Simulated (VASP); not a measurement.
# Gap, carriers and strain in Ca2Ge (Fm-3m), part 2 of 9

Wanted: where the band edges of Ca2Ge lie, how heavy the carriers are and how strain moves the gap. The start is a computed cell from the Materials Project.

VASP 6.6.1, plane waves and PAW; the level of theory is named at each step.

So far, least gap on mesh and path (eV): step 3 (bands on a dense mesh) 0.545.

### 4. Effective masses

Level of this step: LDA; plane waves and PAW (Ca_sv, Ge_d) (VASP).

Masses follow from the curvature at each edge; two step lengths test the parabola and the numerical noise.

Input file INCAR:

```
SYSTEM = Ca2Ge
PREC = Accurate
ENCUT = 410
EDIFF = 1E-08
NELM = 100
ISMEAR = 0
SIGMA = 0.02
LREAL = .FALSE.
ALGO = Normal
GGA = CA
NBANDS = 23
LORBIT = 11
LWAVE = .FALSE.
LCHARG = .FALSE.
KPAR = 4
```

Input file POSCAR:

```
Ca2Ge
1.0
    0.0000000000      3.5937050000      3.5937050000
    3.5937050000      0.0000000000      3.5937050000
    3.5937050000      3.5937050000      0.0000000000
Ca Ge
2 1
Direct
    0.7500000000      0.7500000000      0.7500000000
    0.2500000000      0.2500000000      0.2500000000
    0.0000000000      0.0000000000      0.0000000000
```

Input file KPOINTS:

```
Automatic mesh
0
Gamma
8 8 8
0 0 0
```

Input file KPOINTS_OPT:

```
points round the band edges
26
Reciprocal
  0.5000000000   0.0000000000   0.5000000000 1
  0.5000000000   0.0000000000   0.5000000000 1
  0.5000000000  -0.0045756473   0.4954243527 1
  0.5000000000   0.0045756473   0.5045756473 1
  0.4954243527   0.0000000000   0.4954243527 1
  0.5045756473  -0.0000000000   0.5045756473 1
  0.4954243527  -0.0045756473   0.5000000000 1
  0.5045756473   0.0045756473   0.5000000000 1
  0.5000000000  -0.0171586774   0.4828413226 1
  0.5000000000   0.0171586774   0.5171586774 1
  0.4828413226   0.0000000000   0.4828413226 1
  0.5171586774  -0.0000000000   0.5171586774 1
  0.4828413226  -0.0171586774   0.5000000000 1
  0.5171586774   0.0171586774   0.5000000000 1
  0.5000000000  -0.0045756473   0.4954243527 1
  0.5000000000   0.0045756473   0.5045756473 1
  0.4954243527   0.0000000000   0.4954243527 1
  0.5045756473  -0.0000000000   0.5045756473 1
  0.4954243527  -0.0045756473   0.5000000000 1
  0.5045756473   0.0045756473   0.5000000000 1
  0.5000000000  -0.0171586774   0.4828413226 1
  0.5000000000   0.0171586774   0.5171586774 1
  0.4828413226   0.0000000000   0.4828413226 1
  0.5171586774  -0.0000000000   0.5171586774 1
  0.4828413226  -0.0171586774   0.5000000000 1
  0.5171586774   0.0171586774   0.5000000000 1
```

The projector-augmented-wave data sets are Ca_sv and Ge_d (LDA family, release 64).

Run with:

```console
mpirun -np 4 vasp_std
```

Output:

```text
[... set-up lines as in an earlier step ...]
 entering main loop
       N       E                     dE             d eps       ncg     rms          rms(c)
[... 11 cycles as in an earlier step ...]
DAV:  12    -0.115286565061E+02   -0.19572E-06   -0.24892E-05  2152   0.226E-02    0.407E-03
DAV:  13    -0.115286563526E+02    0.15350E-06   -0.27818E-06  2231   0.165E-02    0.224E-03
DAV:  14    -0.115286563717E+02   -0.19088E-07   -0.16402E-07  1951   0.246E-03    0.215E-03
DAV:  15    -0.115286564124E+02   -0.40687E-07   -0.34908E-07  1799   0.559E-03    0.234E-03
DAV:  16    -0.115286563877E+02    0.24749E-07   -0.74893E-08  1745   0.251E-03    0.969E-04
DAV:  17    -0.115286563844E+02    0.32915E-08   -0.11575E-08  1315   0.903E-04
   1 F= -.11528656E+02 E0= -.11528656E+02  d E =-.101526E-21
 Start KPOINTS_OPT (optional k-point list driver)
k-point batch [1-26\26]
       N       E                     dE             ncg
DAV:   1    -0.747185082033E+04   -0.30415E+05     1287
DAV:   2    -0.144401321859E+05   -0.69683E+04     1224
DAV:   3    -0.152359570951E+05   -0.79582E+03     1899
DAV:   4    -0.152910177712E+05   -0.55061E+02     1941
DAV:   5    -0.152927459930E+05   -0.17282E+01     1834
DAV:   6    -0.152927670283E+05   -0.21035E-01     1741
DAV:   7    -0.152927676428E+05   -0.61452E-03     1677
DAV:   8    -0.152927676751E+05   -0.32298E-04     2078
DAV:   9    -0.152927676757E+05   -0.59814E-06     1656
DAV:  10    -0.152927676757E+05   -0.17986E-07     1230
DAV:  11    -0.152927676757E+05   -0.18772E-08     1074
```

It took 51 s on 4 MPI ranks of AMD EPYC 7R43, shared host; peak memory 0.76 GiB; 3.3 min of CPU time.

OUTCAR, selected parts (step 4):

```text
The static configuration has the point symmetry O_h .

 Found     29 irreducible k-points:

   NELECT =      34.0000    total number of electrons

 E-fermi :   2.1325

 k-point     1 :       0.0000    0.0000    0.0000
  band No.  band energies     occupation
    ...
     13     -19.4493      2.00000
     14      -5.2990      2.00000
     15       1.6011      2.00000
     16       1.6011      2.00000
     17       1.6011      2.00000
     18       3.1856      0.00000
     19       3.8122      0.00000
     20       3.8122      0.00000
     21       6.9556      0.00000
     22       6.9556      0.00000
    ...

 k-point     2 :       0.1250    0.0000    0.0000
  band No.  band energies     occupation
    ...
     13     -19.4547      2.00000
     14      -5.2255      2.00000
     15       1.1785      2.00000
     16       1.6474      2.00000
     17       1.6474      2.00000
     18       3.8060      0.00000
     19       3.8570      0.00000
     20       3.8570      0.00000
     21       6.3726      0.00000
     22       6.6346      0.00000
    ...

  Total       -1.5198079     -1.5198079     -1.5198079      0.0000000      0.0000000      0.0000000
  in kB      -26.2326416    -26.2326416    -26.2326416      0.0000000      0.0000000      0.0000000
  external PRESSURE =     -26.2326416 kB  Pullay stress =       0.0000000 kB

 POSITION                                       TOTAL-FORCE (eV/Angst)
 -----------------------------------------------------------------------------------
      5.39056      5.39056      5.39056        -0.000000     -0.000000     -0.000000
      1.79685      1.79685      1.79685        -0.000000      0.000000      0.000000
      0.00000      0.00000      0.00000         0.000000     -0.000000      0.000000
 -----------------------------------------------------------------------------------
    total drift:                                0.000000      0.000000      0.000000

  FREE ENERGIE OF THE ION-ELECTRON SYSTEM (eV)
  ---------------------------------------------------
  free  energy   TOTEN  =       -11.5286563844 eV

  energy  without entropy=      -11.5286563844  energy(sigma->0) =      -11.52865638

[... 9 parts as in an earlier step ...]

[... 5 further parts left out ...]
```

This step gave:

| Quantity | Value |
| --- | --- |
| SCF cycles | 17 |
| bands | 23 |
| irreducible k-points | 29 |
| Fermi energy | 2.132 eV |
| pressure | -2.623 GPa |

Central differences; holes have negative curvature. Effective masses along the Cartesian axes:

```
edge  band from the gap  direction  step (Å⁻¹)  mass (electron masses)
 VBM                 -1          x       0.008                 -0.5123
 VBM                 -2          x       0.008                 -0.2795
 VBM                 -1          y       0.008                  -3.063
 VBM                 -2          y       0.008                  -3.064
 VBM                 -1          z       0.008                 -0.5123
 VBM                 -2          z       0.008                 -0.2795
 VBM                 -1          x        0.03                 -0.5213
 VBM                 -2          x        0.03                 -0.2814
 VBM                 -1          y        0.03                  -3.081
 VBM                 -2          y        0.03                  -3.081
 VBM                 -1          z        0.03                 -0.5213
 VBM                 -2          z        0.03                 -0.2814
 CBM                  1          x       0.008                  0.3689
 CBM                  1          y       0.008                  0.5213
 CBM                  1          z       0.008                  0.3689
 CBM                  1          x        0.03                  0.3741
 CBM                  1          y        0.03                  0.5184
 CBM                  1          z        0.03                  0.3741
```

The run ends at a pressure of -2.62 GPa.

### 5. Bands with spin-orbit coupling

This step: LDA, spin-orbit coupling; plane waves and PAW (Ca_sv, Ge_d) (VASP 6.6.1).

Spin-orbit coupling can split and shift the band edges, more so for heavy elements, so the bands are solved again with spinors.

Input file INCAR:

```
SYSTEM = Ca2Ge
PREC = Accurate
ENCUT = 410
EDIFF = 1E-06
NELM = 100
ISMEAR = 0
SIGMA = 0.02
LREAL = .FALSE.
ALGO = Normal
GGA = CA
LNONCOLLINEAR = .TRUE.
MAGMOM = 0 0 0 0 0 0 0 0 0
NBANDS = 46
GGA_COMPAT = .FALSE.
LASPH = .TRUE.
LSORBIT = .TRUE.
LORBIT = 11
LWAVE = .FALSE.
LCHARG = .FALSE.
KPAR = 4
ISIF = 2
```

POSCAR is that of step 4.

KPOINTS is that of step 4.

Input file KPOINTS_OPT:

```
Line mode
16
Line-mode
Reciprocal
  0.00000000   0.00000000   0.00000000 GAMMA
  0.50000000   0.00000000   0.50000000 X

  0.50000000   0.00000000   0.50000000 X
  0.50000000   0.25000000   0.75000000 W

  0.50000000   0.25000000   0.75000000 W
  0.37500000   0.37500000   0.75000000 K

  0.37500000   0.37500000   0.75000000 K
  0.00000000   0.00000000   0.00000000 GAMMA

  0.00000000   0.00000000   0.00000000 GAMMA
  0.50000000   0.50000000   0.50000000 L

  0.50000000   0.50000000   0.50000000 L
  0.62500000   0.25000000   0.62500000 U

  0.62500000   0.25000000   0.62500000 U
  0.50000000   0.25000000   0.75000000 W

  0.50000000   0.25000000   0.75000000 W
  0.50000000   0.50000000   0.50000000 L

  0.50000000   0.50000000   0.50000000 L
  0.37500000   0.37500000   0.75000000 K

  0.62500000   0.25000000   0.62500000 U
  0.50000000   0.00000000   0.50000000 X
```

Run with:

```console
mpirun -np 4 vasp_ncl
```

Output:

```text
[... set-up lines as in an earlier step ...]
 entering main loop
       N       E                     dE             d eps       ncg     rms          rms(c)
DAV:   1     0.365049430030E+03    0.36505E+03   -0.14648E+04  3210   0.202E+03
DAV:   2     0.417681530635E+02   -0.32328E+03   -0.31385E+03  2676   0.702E+02
DAV:   3    -0.592382170383E+01   -0.47692E+02   -0.47121E+02  3130   0.175E+02
DAV:   4    -0.120077412132E+02   -0.60839E+01   -0.60533E+01  4408   0.583E+01
DAV:   5    -0.122484528929E+02   -0.24071E+00   -0.24046E+00  4116   0.109E+01    0.578E+00
DAV:   6    -0.116552511728E+02    0.59320E+00   -0.13707E+00  4072   0.574E+00    0.293E+00
DAV:   7    -0.115493926451E+02    0.10586E+00   -0.45012E-01  3600   0.351E+00    0.792E-01
DAV:   8    -0.115454540659E+02    0.39386E-02   -0.74808E-02  3786   0.372E+00    0.271E-01
DAV:   9    -0.115448576442E+02    0.59642E-03   -0.68073E-03  3866   0.793E-01    0.127E-01
DAV:  10    -0.115448409979E+02    0.16646E-04   -0.18029E-03  3930   0.516E-01    0.802E-02
DAV:  11    -0.115448360241E+02    0.49738E-05   -0.78839E-04  3610   0.260E-01    0.222E-02
DAV:  12    -0.115448145578E+02    0.21466E-04   -0.18219E-04  3616   0.761E-02    0.857E-03
DAV:  13    -0.115448143272E+02    0.23059E-06   -0.92578E-06  3322   0.232E-02
   1 F= -.11544814E+02 E0= -.11544814E+02  d E =-.193595E-14  mag=    -0.0000    -0.0000     0.0000
 Start KPOINTS_OPT (optional k-point list driver)
k-point batch [1-29\160]
       N       E                     dE             ncg
DAV:   1    -0.655518996055E+04   -0.23367E+05     3216
DAV:   2    -0.157592035163E+05   -0.92040E+04     2684
DAV:   3    -0.171048684131E+05   -0.13457E+04     3324
DAV:   4    -0.172598114242E+05   -0.15494E+03     4344
DAV:   5    -0.172674233904E+05   -0.76120E+01     4114
DAV:   6    -0.172678966747E+05   -0.47328E+00     4520
DAV:   7    -0.172679029846E+05   -0.63100E-02     3822
DAV:   8    -0.172679033872E+05   -0.40260E-03     4280
DAV:   9    -0.172679034050E+05   -0.17790E-04     3132
DAV:  10    -0.172679034063E+05   -0.12411E-05     2656
DAV:  11    -0.172679034065E+05   -0.18877E-06     1904
[...]
k-point batch [146-160\160]
       N       E                     dE             ncg
DAV:   1     0.742433800805E+04   -0.15922E+05     1684
DAV:   2     0.266749403791E+04   -0.47568E+04     1404
DAV:   3     0.198058315850E+04   -0.68691E+03     1676
DAV:   4     0.189535864918E+04   -0.85225E+02     2280
DAV:   5     0.189084026716E+04   -0.45184E+01     2182
DAV:   6     0.189056357447E+04   -0.27669E+00     2360
DAV:   7     0.189055978470E+04   -0.37898E-02     1918
DAV:   8     0.189055953134E+04   -0.25336E-03     2192
DAV:   9     0.189055951900E+04   -0.12336E-04     1722
DAV:  10     0.189055951821E+04   -0.79191E-06     1456
```

It took 7.7 min on 4 MPI ranks; peak memory 1.8 GiB; 31 min of CPU time.

From OUTCAR (step 5):

```text
   k-points           NKPTS =     29   k-points in BZ     NKDIM =     29   number of bands    NBANDS=     46

   NELECT =      34.0000    total number of electrons

 E-fermi :   2.1342

 k-point     1 :       0.0000    0.0000    0.0000
  band No.  band energies     occupation
    ...
     30       1.5279      1.00000
     31       1.6364      1.00000
     32       1.6364      1.00000
     33       1.6364      1.00000
     34       1.6364      1.00000
     35       3.1857      0.00000
     36       3.1857      0.00000
     37       3.8116      0.00000
     38       3.8116      0.00000
     39       3.8116      0.00000
    ...

  Total       -1.5387175     -1.5387175     -1.5387175      0.0000000      0.0000000     -0.0000000
  in kB      -26.5590293    -26.5590293    -26.5590293      0.0000000      0.0000000     -0.0000000
  external PRESSURE =     -26.5590293 kB  Pullay stress =       0.0000000 kB

 POSITION                                       TOTAL-FORCE (eV/Angst)
 -----------------------------------------------------------------------------------
      5.39056      5.39056      5.39056        -0.000000      0.000000      0.000000
      1.79685      1.79685      1.79685         0.000000     -0.000000     -0.000000
      0.00000      0.00000      0.00000        -0.000000      0.000000      0.000000
 -----------------------------------------------------------------------------------
    total drift:                                0.000000      0.000000      0.000000

  FREE ENERGIE OF THE ION-ELECTRON SYSTEM (eV)
  ---------------------------------------------------
  free  energy   TOTEN  =       -11.5448143272 eV

  energy  without entropy=      -11.5448143272  energy(sigma->0) =      -11.54481433

 Spin-Orbit-Coupling matrix elements
 Ion:    1  E_soc:     -0.0063032
 Ion:    2  E_soc:     -0.0063032
 Ion:    3  E_soc:     -0.0198000

 magnetization (x)
# of ion       s       p       d       tot
------------------------------------------
    1        0.000   0.000   0.000   0.000
    2        0.000   0.000   0.000   0.000
    3        0.000   0.000   0.000   0.000
--------------------------------------------------
tot          0.000   0.000   0.000   0.000

 magnetization (y)
# of ion       s       p       d       tot
------------------------------------------
    1        0.000   0.000   0.000   0.000
    2        0.000   0.000   0.000   0.000
    3        0.000   0.000   0.000   0.000
--------------------------------------------------
tot          0.000   0.000   0.000   0.000

 magnetization (z)
# of ion       s       p       d       tot
------------------------------------------
    1        0.000   0.000   0.000   0.000
    2        0.000   0.000   0.000   0.000
    3        0.000  -0.000   0.000  -0.000
--------------------------------------------------
tot          0.000   0.000   0.000   0.000

[... 7 parts as in an earlier step ...]

[... 9 further parts left out ...]
```

This step gave:

```
SCF cycles                        : 13
bands                             : 46
free energy (TOTEN)               : -11.54 eV
Fermi energy                      : 2.134 eV
pressure                          : -2.656 GPa
least gap on mesh and path        : 0.5122 eV
least direct gap on mesh and path : 0.5123 eV
conduction bottom at k            : 0.5, 0.5, 0
```

The spin moment in the PAW sphere vanishes on all atoms.

On-site spin-orbit energy by atom:

| atom | on-site spin-orbit energy (eV) |
| --- | --- |
| Ca1 | -0.0063 |
| Ca2 | -0.0063 |
| Ge3 | -0.0198 |

The electronic bands at the labelled points (eV, zero at the valence-band top; v1 is the highest filled band, c1 the lowest empty one):

```
          point     v4     v3     v2     v1    c1    c2    c3    c4
              Γ  -0.40  -0.40  -0.40  -0.40  1.15  1.15  1.78  1.78
0.47 of the way  -0.29  -0.29  -0.22  -0.22  1.52  1.52  2.03  2.03
              X  -0.07  -0.07   0.00   0.00  0.51  0.51  1.61  1.61
0.53 of the way  -0.57  -0.57  -0.24  -0.24  0.85  0.85  2.06  2.06
              W  -1.24  -1.24  -0.34  -0.34  1.09  1.09  2.48  2.48
0.53 of the way  -1.01  -1.01  -0.20  -0.20  1.02  1.02  2.34  2.34
              K  -0.96  -0.96  -0.04  -0.04  0.93  0.93  2.28  2.28
0.53 of the way  -0.43  -0.43  -0.23  -0.23  1.89  1.89  2.01  2.01
              Γ  -0.40  -0.40  -0.40  -0.40  1.15  1.15  1.78  1.78
0.47 of the way  -0.33  -0.33  -0.25  -0.25  1.94  1.94  1.94  1.94
              L  -0.15  -0.15  -0.06  -0.06  2.36  2.36  2.37  2.37
0.53 of the way  -0.73  -0.73  -0.08  -0.08  1.50  1.50  2.55  2.55
              U  -0.96  -0.96  -0.04  -0.04  0.93  0.93  2.28  2.28
0.47 of the way  -1.01  -1.01  -0.20  -0.20  1.02  1.02  2.34  2.34
              W  -1.24  -1.24  -0.34  -0.34  1.09  1.09  2.48  2.48
0.53 of the way  -0.73  -0.73  -0.11  -0.11  1.52  1.52  2.49  2.49
              L  -0.15  -0.15  -0.06  -0.06  2.36  2.36  2.37  2.37
0.53 of the way  -0.73  -0.73  -0.08  -0.08  1.50  1.50  2.55  2.55
              K  -0.96  -0.96  -0.04  -0.04  0.93  0.93  2.28  2.28
      jump to U  -0.96  -0.96  -0.04  -0.04  0.93  0.93  2.28  2.28
0.53 of the way  -0.36  -0.36  -0.03  -0.03  0.65  0.65  1.83  1.83
              X  -0.07  -0.07   0.00   0.00  0.51  0.51  1.61  1.61
```

Of the projections kept (Ca, Ge), the largest for each band there; the rest of the weight can lie on other orbitals:

```
point       v4       v3       v2       v1       c1       c2       c3       c4
    Γ  Ge 0.54  Ge 0.54  Ge 0.54  Ge 0.54  Ge 0.73  Ge 0.73  Ca 0.97  Ca 0.97
    X  Ge 0.77  Ge 0.77  Ge 0.76  Ge 0.76  Ca 0.94  Ca 0.94  Ca 0.95  Ca 0.95
    W  Ge 0.60  Ge 0.60  Ge 0.74  Ge 0.74  Ca 0.75  Ca 0.75  Ca 0.94  Ca 0.94
    K  Ge 0.66  Ge 0.66  Ge 0.71  Ge 0.71  Ca 0.87  Ca 0.87  Ca 0.86  Ca 0.86
    Γ  Ge 0.54  Ge 0.54  Ge 0.54  Ge 0.54  Ge 0.73  Ge 0.73  Ca 0.97  Ca 0.97
    L  Ge 0.64  Ge 0.64  Ge 0.62  Ge 0.62  Ca 0.96  Ca 0.96  Ca 0.96  Ca 0.96
```

[end of part 2 of 9]

[Lines on the potential files, build, host, timing and source positions are cut from VASP's logs without a mark.]

[Logs are printed without paths, hosts, clocks, repeated set-up lines and the standing remarks that a program may print on its own settings, such as how far it seeks lower states.]

[Hosts, paths, dates, database ids (printed as entryN), source tags and the programs' standing remarks are cut or masked in the printed files.]

[In band tables of VASP the shares of atoms and orbitals are scaled to a sum of 1 inside the atoms' spheres.]

[Gaps and slopes under strain along one axis are those of the sampled path and mesh points; where strain splits equal valleys, another of them can be the edge.]
